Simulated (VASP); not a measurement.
# LaAgSb2 (P4/nmm) in VASP: further runs

Runs on LaAgSb2. Level: PBEsol. Tasks: single point.

All numbers are computed with VASP 6.6.1; they aren't measurements. Logs are shortened: lines on timing, memory, paths and dates and some standing lists are left out, and cuts for length are marked.

## (1) The cell of the first run

Symmetry: P4/nmm, No. 129, tetragonal system. Conventional cell: a = 4.263 Å, b = 4.263 Å, c = 10.045 Å, α = 90.00°, β = 90.00°, γ = 90.00°. La (site symmetry 4mm) has 8 Sb at 3.11 to 3.24 Å and 4 Ag at 3.35 Å within 4.1 Å. Within 3.7 Å of Ag (site symmetry -4m2) lie 4 Sb at 2.79 Å and 4 Ag at 3.01 Å and 4 La at 3.35 Å. Sb (site symmetry 4mm) has 4 Ag at 2.79 Å and 4 La at 3.11 Å within 3.7 Å. Sb (site symmetry -4m2) has 8 Sb at 3.01 to 3.87 Å and 4 La at 3.24 Å within 4.0 Å.

## (2) Single point, PBEsol

The input, INCAR:

```
PREC = Accurate ; ENCUT = 520
EDIFF = 1E-6 ; ISMEAR = -1
SIGMA = 0.1 ; LREAL = F
LASPH = T ; NELM = 100
ALGO = Normal ; ISIF = 2
LWAVE = F ; LCHARG = F
GGA = PS ; NBANDS = 42
```

The input, KPOINTS:

```
Automatic mesh
0
Gamma
  6 6 3
```

The input, POSCAR:

```
LaAgSb2
1.0
    4.2625043539      0.0000000000      0.0000000000
    0.0000000000      4.2625043539      0.0000000000
    0.0000000000      0.0000000000     10.0445264323
La Ag Sb
2 2 4
Direct
    0.5000000000      0.0000000000      0.7432123769
    0.0000000000      0.5000000000      0.2567876231
    0.0000000000      0.0000000000      0.0000000000
    0.5000000000      0.5000000000      0.0000000000
    0.5000000000      0.0000000000      0.1787335578
    0.0000000000      0.5000000000      0.8212664422
    0.0000000000      0.0000000000      0.5000000000
    0.5000000000      0.5000000000      0.5000000000
```

Potentials or basis: VASP PAW PBE potentials, release 64 (La, Ag, Sb).

The run is started by

```console
$ cat potpaw_PBE.64/La/POTCAR potpaw_PBE.64/Ag/POTCAR potpaw_PBE.64/Sb/POTCAR > POTCAR
$ mpirun -np 1 vasp_std > vasp.out
```

OUTCAR:

```text
PREC = Accurate
   ENCUT = 520
   EDIFF = 1E-6
   ISMEAR = -1
   LREAL = F
   LASPH = T
   NELM = 100
   ISIF = 2
   GGA = PS

 ion  position               nearest neighbor table
   1  0.500  0.000  0.743-   6 3.11   6 3.11   6 3.11   6 3.11   8 3.24   8 3.24   7 3.24   7 3.24
                             3 3.35   4 3.35   4 3.35   3 3.35
   2  0.000  0.500  0.257-   5 3.11   5 3.11   5 3.11   5 3.11   7 3.24   8 3.24   8 3.24   7 3.24
                             4 3.35   3 3.35   4 3.35   3 3.35
   3  0.000  0.000  0.000-   5 2.79   6 2.79   6 2.79   5 2.79   4 3.01   4 3.01   4 3.01   4 3.01
                             1 3.35   2 3.35   2 3.35   1 3.35
   4  0.500  0.500  0.000-   5 2.79   6 2.79   5 2.79   6 2.79   3 3.01   3 3.01   3 3.01   3 3.01
                             2 3.35   1 3.35   2 3.35   1 3.35
   5  0.500  0.000  0.179-   3 2.79   4 2.79   4 2.79   3 2.79   2 3.11   2 3.11   2 3.11   2 3.11

   6  0.000  0.500  0.821-   3 2.79   4 2.79   3 2.79   4 2.79   1 3.11   1 3.11   1 3.11   1 3.11

   7  0.000  0.000  0.500-   8 3.01   8 3.01   8 3.01   8 3.01   2 3.24   1 3.24   1 3.24   2 3.24

   8  0.500  0.500  0.500-   7 3.01   7 3.01   7 3.01   7 3.01   2 3.24   2 3.24   1 3.24   1 3.24

  LATTYP: Found a simple tetragonal cell.
 ALAT       =     4.2625043539
 C/A-ratio  =     2.3564847325

  Lattice vectors:

 A1 = (   4.2625043539,   0.0000000000,   0.0000000000)
 A2 = (   0.0000000000,   4.2625043539,   0.0000000000)
 A3 = (   0.0000000000,   0.0000000000,  10.0445264323)

Analysis of symmetry for initial positions (statically):
=====================================================================
 Subroutine PRICEL returns:
 Original cell was already a primitive cell.

 Routine SETGRP: Setting up the symmetry group for a
 simple tetragonal supercell.

 Subroutine GETGRP returns: Found 16 space group operations
 (whereof  8 operations were pure point group operations)
 out of a pool of 16 trial point group operations.

The static configuration has the point symmetry D_2d.
 The point group associated with its full space group is D_4h.

Analysis of symmetry for dynamics (positions and initial velocities):
=====================================================================
 Subroutine PRICEL returns:
 Original cell was already a primitive cell.

 Routine SETGRP: Setting up the symmetry group for a
 simple tetragonal supercell.

 Subroutine GETGRP returns: Found 16 space group operations
 (whereof  8 operations were pure point group operations)
 out of a pool of 16 trial point group operations.

The dynamic configuration has the point symmetry D_2d.
 The point group associated with its full space group is D_4h.

 Subroutine INISYM returns: Found 16 space group operations
 (whereof  8 operations are pure point group operations),
 and found     1 'primitive' translations

----------------------------------------------------------------------------------------

                                     Primitive cell

  volume of cell :     182.4984

  direct lattice vectors                    reciprocal lattice vectors
     4.262504354  0.000000000  0.000000000     0.234603866  0.000000000  0.000000000
     0.000000000  4.262504354  0.000000000     0.000000000  0.234603866  0.000000000
     0.000000000  0.000000000 10.044526432     0.000000000  0.000000000  0.099556709

  length of vectors
     4.262504354  4.262504354 10.044526432     0.234603866  0.234603866  0.099556709

  position of ions in fractional coordinates (direct lattice)
     0.500000000  0.000000000  0.743212377
     0.000000000  0.500000000  0.256787623
     0.000000000  0.000000000  0.000000000
     0.500000000  0.500000000  0.000000000
     0.500000000  0.000000000  0.178733558
     0.000000000  0.500000000  0.821266442
     0.000000000  0.000000000  0.500000000
     0.500000000  0.500000000  0.500000000

  ion indices of the primitive-cell ions
   primitive index   ion index
                 1           1
                 2           2
                 3           3
                 4           4
                 5           5
                 6           6
                 7           7
                 8           8

----------------------------------------------------------------------------------------

 KPOINTS: Automatic mesh

Automatic generation of k-mesh.
 Grid dimensions read from file:
 generate k-points for:    6    6    3

 Generating k-lattice:

  Cartesian coordinates                     Fractional coordinates (reciprocal lattice)
     0.039100644  0.000000000  0.000000000     0.166666667  0.000000000  0.000000000
     0.000000000  0.039100644  0.000000000     0.000000000  0.166666667  0.000000000
     0.000000000  0.000000000  0.033185570     0.000000000  0.000000000  0.333333333

  Length of vectors
     0.039100644  0.039100644  0.033185570

  Shift w.r.t. Gamma in fractional coordinates (k-lattice)
     0.000000000  0.000000000  0.000000000

 Subroutine IBZKPT returns following result:
 ===========================================

 Found     20 irreducible k-points:

 Following reciprocal coordinates:
            Coordinates               Weight
  0.000000  0.000000  0.000000      1.000000
  0.166667  0.000000  0.000000      4.000000
  0.333333  0.000000  0.000000      4.000000
  0.500000  0.000000  0.000000      2.000000
  0.166667  0.166667  0.000000      4.000000
  0.333333  0.166667  0.000000      8.000000
[... 12 lines left out ...]
  0.500000  0.333333  0.333333      8.000000
  0.500000  0.500000  0.333333      2.000000
   k-points           NKPTS =     20   k-points in BZ     NKDIM =     20   number of bands    NBANDS=     42
   number of dos      NEDOS =    301   number of ions     NIONS =      8
   total plane-waves  NPLWV =  81920
   dimension x,y,z NGX =    32 NGY =   32 NGZ =   80
   dimension x,y,z NGXF=    64 NGYF=   64 NGZF=  160
   ions per type =               2   2   4
   NGX,Y,Z   is equivalent  to a cutoff of  12.48, 12.48, 13.24 a.u.
   NGXF,Y,Z  is equivalent  to a cutoff of  24.96, 24.96, 26.48 a.u.
 SYSTEM =  unknown system
   PREC   = accura    normal or accurate (medium, high low for compatibility)
   ISTART =      0    job   : 0-new  1-cont  2-samecut
   ICHARG =      2    charge: 1-file 2-atom 10-const
   ISPIN  =      1    spin polarized calculation?
   LNONCOLLINEAR =      F non collinear calculations
   LSORBIT =      F    spin-orbit coupling
   LASPH  =      T    aspherical Exc in radial PAW
   ENCUT  =  520.0 eV  38.22 Ry    6.18 a.u.   7.93  7.93 18.68*2*pi/ulx,y,z
   NELM   =    100;   NELMIN=  2; NELMDL= -5     # of ELM steps
   EDIFF  = 0.1E-05   stopping-criterion for ELM
   LREAL  =      F    real-space projection
   EDIFFG = 0.1E-04   stopping-criterion for IOM
   NSW    =      0    number of steps for IOM
   IBRION =     -1    ionic relax: 0-MD 1-quasi-New 2-CG
   NFREE  =      0    steps in history (QN), initial steepest desc. (CG)
   ISIF   =      2    stress and relaxation
   ISYM   =      2    0-nonsym 1-usesym 2-fastsym
   POTIM  = 0.5000    time-step for ionic-motion
   TEBEG  =    0.0;   TEEND  =   0.0 temperature during run
   PSTRESS=    0.0 pullay stress
   NELECT =      64.0000    total number of electrons
   NUPDOWN=      -1.0000    fix difference up-down
   EMIN   =  10.00;   EMAX   =-10.00  energy-range for DOS
   EFERMI =   0.00;   METHOD = LEGACY
   ISMEAR =    -1;   SIGMA  =   0.10  broadening in eV -4-tet -1-fermi 0-gaus
   EFERMI_NEDOS =   21; number of points for ismear=-14 and -15
   IALGO  =     38    algorithm
   IMIX   =      4    mixing-type and parameters
     AMIX     =   0.40;   BMIX     =  1.00
     AMIX_MAG =   1.60;   BMIX_MAG =  1.00
  volume/ion in A,a.u.               =      22.81       153.95
  Fermi-wavevector in a.u.,A,eV,Ry     =   1.154468  2.181628 18.133785  1.332796
  Thomas-Fermi vector in A             =   2.291104
   LORBIT       =      0    0 simple, 1 ext, 2 COOP (PROOUT), +10 PAW based schemes
   GGA     = PS    functional components
   LHFCALC =     F    Hartree Fock is set to
   AEXX    =    0.0000 exact exchange contribution
   IVDW    =     0    specifies the selected vdW correction
   LEPSILON=     F    determine dielectric tensor
   LRPA    =     F    only Hartree local field effects (RPA)
 non-spin polarized calculation
  energy-cutoff  :      520.00
  volume of cell :      182.50
 maximum number of plane-waves:      4944
 NGX is ok and might be reduce to    32
   NGX = 15   NGY = 15   NGZ = 37

 number of electron      63.9999980 magnetization

 Free energy of the ion-electron system (eV)
  ---------------------------------------------------
  ext. energy  EPLUGINS =         0.00000000
  ---------------------------------------------------
  free energy    TOTEN  =       -41.18979822 eV

  energy without entropy =      -41.12780107  energy(sigma->0) =      -41.15879964

 E-fermi :   9.9365     XC(G=0): -11.1761

 val. band max:        9.9048112510   @ k =   0.3333   0.0000   0.3333
 cond. band min:      10.1167370744   @ k =   0.1667   0.1667   0.3333
 fundamental gap:      0.2119258234
 Fermi energy:         9.9364535077

 k-point     1 :       0.0000    0.0000    0.0000
  band No.  band energies     occupation
      1     -22.1874      2.00000
      2     -22.1847      2.00000
      3      -6.4369      2.00000
      4      -6.2048      2.00000
      5      -6.0078      2.00000
      6      -6.0078      2.00000
[... 34 lines left out ...]
     41      12.4414      0.00000
     42      12.5770      0.00000

 k-point     2 :       0.1667    0.0000    0.0000
  band No.  band energies     occupation
      1     -22.1821      2.00000
      2     -22.1798      2.00000
      3      -6.3936      2.00000
      4      -6.2000      2.00000
      5      -6.1418      2.00000
      6      -6.1347      2.00000
[... 34 lines left out ...]
     41      12.5808      0.00000
     42      12.6268      0.00000

 k-point     3 :       0.3333    0.0000    0.0000
  band No.  band energies     occupation
      1     -22.1715      2.00000
      2     -22.1701      2.00000
      3      -6.3985      2.00000
      4      -6.3920      2.00000
      5      -6.2912      2.00000
      6      -6.1774      2.00000
[... 34 lines left out ...]
     41      12.6075      0.00000
     42      12.7350      0.00000

 k-point     4 :       0.5000    0.0000    0.0000
  band No.  band energies     occupation
      1     -22.1657      2.00000
      2     -22.1657      2.00000
      3      -6.5094      2.00000
      4      -6.5094      2.00000
      5      -6.2069      2.00000
      6      -6.2069      2.00000
[... 664 lines left out ...]
     41      12.6149      0.00000
     42      12.6734      0.00000

 k-point    19 :       0.5000    0.3333    0.3333
  band No.  band energies     occupation
      1     -22.1505      2.00000
      2     -22.1505      2.00000
      3      -6.3833      2.00000
      4      -6.3833      2.00000
      5      -6.2387      2.00000
      6      -6.2387      2.00000
[... 34 lines left out ...]
     41      12.6828      0.00000
     42      12.7102      0.00000

 k-point    20 :       0.5000    0.5000    0.3333
  band No.  band energies     occupation
      1     -22.1454      2.00000
      2     -22.1454      2.00000
      3      -6.3505      2.00000
      4      -6.3505      2.00000
      5      -6.3205      2.00000
      6      -6.3205      2.00000
[... 34 lines left out ...]
     41      12.6726      0.00000
     42      12.7271      0.00000

------------------------ aborting loop because EDIFF is reached ----------------------------------------

  FORCE on cell =-STRESS in cart. coord.  units (eV):
  Direction    XX          YY          ZZ          XY          YZ          ZX
  --------------------------------------------------------------------------------------
  -------------------------------------------------------------------------------------
  Total       11.3918438     11.3918438     11.2766076      0.0000000      0.0000000      0.0000000
  in kB      100.0104695    100.0104695     98.9987961      0.0000000      0.0000000      0.0000000
  external PRESSURE =      99.6732450 kB  Pullay stress =       0.0000000 kB

 VOLUME and BASIS-vectors are now :
 -----------------------------------------------------------------------------
  energy-cutoff  :      520.00
  volume of cell :      182.50
      direct lattice vectors                 reciprocal lattice vectors
     4.262504354  0.000000000  0.000000000     0.234603866  0.000000000  0.000000000
     0.000000000  4.262504354  0.000000000     0.000000000  0.234603866  0.000000000
     0.000000000  0.000000000 10.044526432     0.000000000  0.000000000  0.099556709

 POSITION                                       TOTAL-FORCE (eV/Angst)
 -----------------------------------------------------------------------------------
      2.13125      0.00000      7.46522         0.000000     -0.000000     -0.003351
      0.00000      2.13125      2.57931        -0.000000     -0.000000      0.003351
      0.00000      0.00000      0.00000        -0.000000     -0.000000      0.000000
      2.13125      2.13125      0.00000        -0.000000      0.000000      0.000000
      2.13125      0.00000      1.79529         0.000000      0.000000      0.003951
      0.00000      2.13125      8.24923        -0.000000      0.000000     -0.003951
      0.00000      0.00000      5.02226        -0.000000     -0.000000      0.000000
      2.13125      2.13125      5.02226        -0.000000      0.000000      0.000000
 -----------------------------------------------------------------------------------
    total drift:                                0.000000     -0.000000     -0.000000

  FREE ENERGIE OF THE ION-ELECTRON SYSTEM (eV)
  ---------------------------------------------------
  free  energy   TOTEN  =       -41.1897982214 eV

  energy  without entropy=      -41.1278010657  energy(sigma->0) =      -41.15879964
```

It took 2.9 min on 1 thread of Intel Xeon Platinum 8488C (Sapphire Rapids), shared host; peak memory 0.35 GiB.

Results:

```yaml
Free_energy: -41.1898 eV
Pressure: 10.0 GPa
Largest_force: 0.004 eV/Å
Band_gap_on_the_k_mesh: zero (band 32 reaches 10.36 eV, above the bottom of band 33 at 9.48 eV)
```

Forces in eV/Å, atoms in the order of the input:
```
La   0.000  0.000 -0.003
La   0.000  0.000  0.003
Ag   0.000  0.000  0.000
Ag   0.000  0.000  0.000
Sb   0.000  0.000  0.004
Sb   0.000  0.000 -0.004
Sb   0.000  0.000  0.000
Sb   0.000  0.000  0.000
```

Caveat: the PAW data sets were made with another functional, which shifts forces and pressure a little; spin-orbit coupling is left out, which moves the levels of the heavy elements.

## (3) Single point, PBEsol

This run uses another cell than the first one, of 23.98 Å³/atom, 1.051 times its volume.

The input, INCAR:

```
SYSTEM = LaAgSb2
ALGO = Normal
EDIFF = 1E-7
ENCUT = 520
GGA = PS
ISIF = 2
ISMEAR = -1
LASPH = .True.
LCHARG = .True.
LELF = .True.
LREAL = .False.
LVHAR = .True.
LWAVE = .False.
NBANDS = 42
NELM = 60
PREC = Accurate
SIGMA = 0.1
```

The input, KPOINTS:

```
k-points
0
Gamma
  6 6 3
  0 0 0
```

The input, POSCAR:

```
LaAgSb2
1.0
    4.3102916885      0.0000000000      0.0000000000
    0.0000000000      4.3102916885      0.0000000000
    0.0000000000      0.0000000000     10.3245070611
La Ag Sb
2 2 4
Direct
    0.5000000000      0.0000000000      0.7425216945
    0.0000000000      0.5000000000      0.2574783055
    0.0000000000      0.0000000000      0.0000000000
    0.5000000000      0.5000000000      0.0000000000
    0.5000000000      0.0000000000      0.1748908500
    0.0000000000      0.5000000000      0.8251091500
    0.0000000000      0.0000000000      0.5000000000
    0.5000000000      0.5000000000      0.5000000000
```

Potentials or basis: VASP PAW PBE potentials, release 64 (La, Ag, Sb).

The run is started by

```console
$ cat potpaw_PBE.64/La/POTCAR potpaw_PBE.64/Ag/POTCAR potpaw_PBE.64/Sb/POTCAR > POTCAR
$ mpirun -np 1 vasp_std > vasp.out
```

It took 3.8 min on 1 thread of Intel Xeon Platinum 8488C (Sapphire Rapids), shared host; peak memory 0.37 GiB.

Results (log left out):

| Quantity | Value |
| --- | --- |
| Free energy | -41.6191 eV |
| Pressure | 5.0 GPa |
| Band gap on the k mesh | zero (band 32 reaches 9.68 eV, above the bottom of band 33 at 8.82 eV) |

Forces in eV/Å, atoms in the order of the input:
```
La   0.000  0.000 -0.001
La   0.000  0.000  0.001
Ag   0.000  0.000  0.000
Ag   0.000  0.000  0.000
Sb   0.000  0.000  0.002
Sb   0.000  0.000 -0.002
Sb   0.000  0.000  0.000
Sb   0.000  0.000  0.000
```

Stress tensor (GPa, compression positive):
```
5.02 0.00 0.00
0.00 5.02 0.00
0.00 0.00 4.95
```

Levels at points of the mesh, in eV from the Fermi level:
```csv
k point,band 29,band 30,band 31,band 32,band 33,band 34,band 35,band 36
"(0.00, 0.00, 0.00)",-1.44,-0.76,0.21,0.36,0.36,1.49,1.99,1.99
"(0.50, 0.00, 0.00)",-1.55,-1.55,-0.89,-0.89,-0.44,-0.44,2.16,2.16
"(0.50, 0.50, 0.00)",-2.26,-2.26,-1.74,-1.74,1.98,1.98,2.34,2.34
```

Caveat: the PAW data sets were made with another functional, which shifts forces and pressure a little; spin-orbit coupling is left out, which moves the levels of the heavy elements.

## (4) Single point, PBEsol

This run uses another cell than the first one, of 24.86 Å³/atom, 1.090 times its volume.

The input, INCAR:

```
  PREC = Accurate
  ENCUT = 520
  EDIFF = 1E-6
  ISMEAR = -1
  SIGMA = 0.1
  LREAL = F
  LASPH = T
  NELM = 60
  ALGO = Normal
  ISIF = 2
  LWAVE = F
  LCHARG = F
  GGA = PS
  NBANDS = 42
```

The input, KPOINTS:

```
Automatic mesh
0
Gamma
  6 6 3
```

The input, POSCAR:

```
LaAgSb2
1.0
    4.3466247374      0.0000000000      0.0000000000
    0.0000000000      4.3466247374      0.0000000000
    0.0000000000      0.0000000000     10.5254713594
La Ag Sb
2 2 4
Direct
    0.5000000000      0.0000000000      0.7421187310
    0.0000000000      0.5000000000      0.2578812690
    0.0000000000      0.0000000000      0.0000000000
    0.5000000000      0.5000000000      0.0000000000
    0.5000000000      0.0000000000      0.1722711947
    0.0000000000      0.5000000000      0.8277288053
    0.0000000000      0.0000000000      0.5000000000
    0.5000000000      0.5000000000      0.5000000000
```

The run is started by

```console
$ cat potpaw_PBE.64/La/POTCAR potpaw_PBE.64/Ag/POTCAR potpaw_PBE.64/Sb/POTCAR > POTCAR
$ mpirun -np 1 vasp_std > vasp.out
```

Run time: 3.1 min. Hardware: 1 thread of Intel Xeon Platinum 8488C (Sapphire Rapids), shared host; peak memory 0.37 GiB.

Results (log left out):

```
Free energy            : -41.7707 eV
Pressure               : 2.0 GPa
Largest force          : 0.004 eV/Å
Band gap on the k mesh : zero (band 32 reaches 9.20 eV, above the bottom of band 33 at 8.37 eV)
```

Forces in eV/Å, atoms in the order of the input:
```
La   0.000  0.000 -0.004
La   0.000  0.000  0.004
Ag   0.000  0.000  0.000
Ag   0.000  0.000  0.000
Sb   0.000  0.000  0.002
Sb   0.000  0.000 -0.002
Sb   0.000  0.000  0.000
Sb   0.000  0.000  0.000
```

Levels at points of the mesh, in eV from the Fermi level:
| k point | band 29 | band 30 | band 31 | band 32 | band 33 | band 34 | band 35 | band 36 |
| --- | --- | --- | --- | --- | --- | --- | --- | --- |
| (0.00, 0.00, 0.00) | -1.36 | -0.77 | 0.21 | 0.34 | 0.34 | 1.45 | 1.92 | 1.97 |
| (0.50, 0.00, 0.00) | -1.50 | -1.50 | -0.84 | -0.84 | -0.43 | -0.43 | 2.06 | 2.06 |
| (0.50, 0.50, 0.00) | -2.25 | -2.25 | -1.69 | -1.69 | 1.93 | 1.93 | 2.22 | 2.22 |

Caveat: the PAW data sets were made with another functional, which shifts forces and pressure a little; spin-orbit coupling is left out, which moves the levels of the heavy elements.

## (5) The runs side by side

```tsv
cell	gap on the mesh (eV)	pressure (GPa)
a = 4.263, b = 4.263, c = 10.045 Å, 8 atoms	none	10.0
a = 4.310, b = 4.310, c = 10.325 Å, 8 atoms	none	5.0
a = 4.347, b = 4.347, c = 10.525 Å, 8 atoms	none	2.0
```

Alike in all rows: task single point; level PBEsol; potentials or basis VASP PAW PBE potentials, release 64 (La, Ag, Sb); no spin polarisation; k mesh 6 × 6 × 3; cutoff (eV) 520; smearing fermi-dirac 0.1 eV.

Caveats: the PAW data sets were made with another functional, which shifts forces and pressure a little; spin-orbit coupling is left out, which moves the levels of the heavy elements.

Absolute energies hang on the potentials; compare differences alone.
